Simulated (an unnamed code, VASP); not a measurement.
# ZnGa2S4 (P-42m): VASP beside the unnamed code, part 2 of 2

Wanted: the spread between two codes on one cell, functional and k mesh. The two relaxations start from unlike cells of this crystal (the structure described is the unnamed code's start), so only their ends are compared.

VASP 6.6.1 and the unnamed code.

So far: The starting structure; the unnamed code: relaxation of cell and atoms, PBEsol; VASP: relaxation of cell and atoms, PBEsol.

## Step 3: VASP: relaxation of cell and atoms, PBEsol (continued)

Level of this step: PBEsol; plane waves and PAW (Zn, Ga_d, S) (VASP).

Numbers of over 12 decimals in the logs are rounded to 6 here.

From OUTCAR (step 3):

```text
ion  position               nearest neighbor table
   1  0.000  0.000  0.000-   4 2.32   5 2.32   6 2.32   7 2.32
   2  0.000  0.500  0.500-   4 2.29   5 2.29   6 2.29   7 2.29
   3  0.500  0.000  0.500-   4 2.29   5 2.29   6 2.29   7 2.29
   4  0.734  0.734  0.240-   2 2.29   3 2.29   1 2.32
   5  0.266  0.266  0.240-   2 2.29   3 2.29   1 2.32
   6  0.266  0.734  0.760-   2 2.29   3 2.29   1 2.32
   7  0.734  0.266  0.760-   2 2.29   3 2.29   1 2.32

  LATTYP: Found a simple tetragonal cell.
 ALAT       =     5.1549664629
 C/A-ratio  =     1.0329782937

 Subroutine GETGRP returns: Found  8 space group operations
 (whereof  8 operations were pure point group operations)

The static configuration has the point symmetry D_2d.

 Found     30 irreducible k-points:

   k-points           NKPTS =     30   k-points in BZ     NKDIM =     30   number of bands    NBANDS=     38

   dimension x,y,z NGX =    40 NGY =   40 NGZ =   40
   dimension x,y,z NGXF=    80 NGYF=   80 NGZF=   80

   ENCUT  =  500.0 eV  36.75 Ry    6.06 a.u.   9.40  9.40  9.71*2*pi/ulx,y,z

   NELECT =      62.0000    total number of electrons

 k-points in reciprocal lattice and weights: Automatic mesh
   0.00000000  0.00000000  0.00000000       0.006
   0.16666667  0.00000000  0.00000000       0.022
   0.33333333  0.00000000  0.00000000       0.022
   0.50000000  0.00000000  0.00000000       0.011
   0.16666667  0.16666667  0.00000000       0.022
   0.33333333  0.16666667  0.00000000       0.044
   0.50000000  0.16666667  0.00000000       0.022
   0.33333333  0.33333333  0.00000000       0.022
   0.50000000  0.33333333  0.00000000       0.022
[...]
0.50000000  0.33333333  0.40000000       0.044
   0.50000000  0.50000000  0.40000000       0.011

 average (electrostatic) potential at core
       1 -34.9986       2 -66.4149       3 -66.4149       4 -87.5830       5 -87.5830
       6 -87.5830       7 -87.5830

 E-fermi :   4.1008

 k-point     1 :       0.0000    0.0000    0.0000
  band No.  band energies     occupation
    ...
     27       1.0484      2.00000
     28       1.5070      2.00000
     29       2.9558      2.00000
     30       3.0683      2.00000
     31       3.0683      2.00000
     32       5.1319      0.00000
     33       5.7406      0.00000
     34       5.9970      0.00000
     35       6.1337      0.00000
     36       6.1337      0.00000
    ...

 k-point     2 :       0.1667    0.0000    0.0000
  band No.  band energies     occupation
    ...
     27       1.0261      2.00000
     28       1.4686      2.00000
     29       2.5721      2.00000
     30       2.7561      2.00000
     31       2.9110      2.00000
     32       5.6950      0.00000
     33       5.9373      0.00000
     34       6.4737      0.00000
     35       6.4772      0.00000
     36       6.6023      0.00000
    ...

 k-point     3 :       0.3333    0.0000    0.0000
  band No.  band energies     occupation
    ...
     27       1.2068      2.00000
     28       1.5275      2.00000
     29       1.7595      2.00000
     30       2.2951      2.00000
     31       2.5160      2.00000
     32       6.3472      0.00000
     33       6.7406      0.00000
     34       7.1709      0.00000
     35       7.6182      0.00000
     36       7.7839      0.00000
    ...

  Total        0.0121601      0.0121601     -0.0103410      0.0000000      0.0000000      0.0000000
  in kB        0.1377241      0.1377241     -0.1171208      0.0000000      0.0000000      0.0000000
  external PRESSURE =       0.0527758 kB  Pullay stress =       0.0000000 kB

  energy-cutoff  :      500.00
  volume of cell :      141.46
      direct lattice vectors                 reciprocal lattice vectors
     5.154696334  0.000000000  0.000000000     0.193997849  0.000000000  0.000000000
     0.000000000  5.154696334 -0.000000000     0.000000000  0.193997849  0.000000000
     0.000000000  0.000000000  5.323919738     0.000000000  0.000000000  0.187831532

 POSITION                                       TOTAL-FORCE (eV/Angst)
 -----------------------------------------------------------------------------------
      0.00000      0.00000      0.00000         0.000000      0.000000      0.000000
      0.00000      2.57735      2.66196         0.000000      0.000000     -0.000000
      2.57735      0.00000      2.66196         0.000000      0.000000     -0.000000
      3.78515      3.78515      1.27934         0.000201      0.000201     -0.002968
      1.36954      1.36954      1.27934        -0.000201     -0.000201     -0.002968
      1.36954      3.78515      4.04458        -0.000201      0.000201      0.002968
      3.78515      1.36954      4.04458         0.000201     -0.000201      0.002968
 -----------------------------------------------------------------------------------
    total drift:                               -0.000000     -0.000000     -0.000000

  FREE ENERGIE OF THE ION-ELECTRON SYSTEM (eV)
  ---------------------------------------------------
  free  energy   TOTEN  =       -31.0027663643 eV

  energy  without entropy=      -31.0027663643  energy(sigma->0) =      -31.00276636

 reached required accuracy - stopping structural energy minimisation

 total charge
# of ion       s       p       d       tot
------------------------------------------
    1        0.535   0.510   9.797  10.842
    2        0.825   0.794  10.063  11.682
    3        0.825   0.794  10.063  11.682
    4        1.332   2.381   0.000   3.713
    5        1.332   2.381   0.000   3.713
    6        1.332   2.381   0.000   3.713
    7        1.332   2.381   0.000   3.713
--------------------------------------------------
tot          7.514  11.621  29.923  49.057

[... 3 further parts left out ...]
```

## Step 4: Side by side

Known differences besides the potentials themselves: fixed occupations in the unnamed code, narrow Gaussian smearing in VASP; the cutoff is 420 eV in the unnamed code and 500 eV in VASP; the unnamed code makes its cores anew for this functional, VASP keeps those of its PBE data sets; the unnamed code adds a Pulay correction to the stress that steers its cell, VASP none. Total energies have different zeros and are not compared.

The two programs side by side:

| quantity | unnamed code | VASP | difference |
| --- | --- | --- | --- |
| volume (Å³) | 141.66 | 141.46 | +0.14 % |
| edge a after relaxation, in the typed setting (Å) | 5.158 | 5.155 | +0.06 % |
| edge c after relaxation, in the typed setting (Å) | 5.325 | 5.324 | +0.02 % |

## Step 5: Outcome

| Quantity | Value |
| --- | --- |
| difference in volume (relaxation of cell and atoms, PBEsol) | 0.14 % |

In words: The difference in volume is 0.14 % (relaxation of cell and atoms, PBEsol), within the 1.2 % picked in this series as the mark of a large difference, as far as the stopping tolerances let one tell. Such differences can come from data sets, numerical settings and the points named under the comparisons, not from the functional's error against experiment.

[Lines on the potential files, build, host, timing and source positions are cut from VASP's logs without a mark.]

[Logs are printed without paths, hosts, clocks, repeated set-up lines and the standing remarks that a program may print on its own settings, such as how far it seeks lower states.]

[Hosts, paths, dates, database ids (printed as entryN), source tags and the programs' standing remarks are cut or masked in the printed files.]

[VASP runs that did not converge can be left out without a line of their own.]
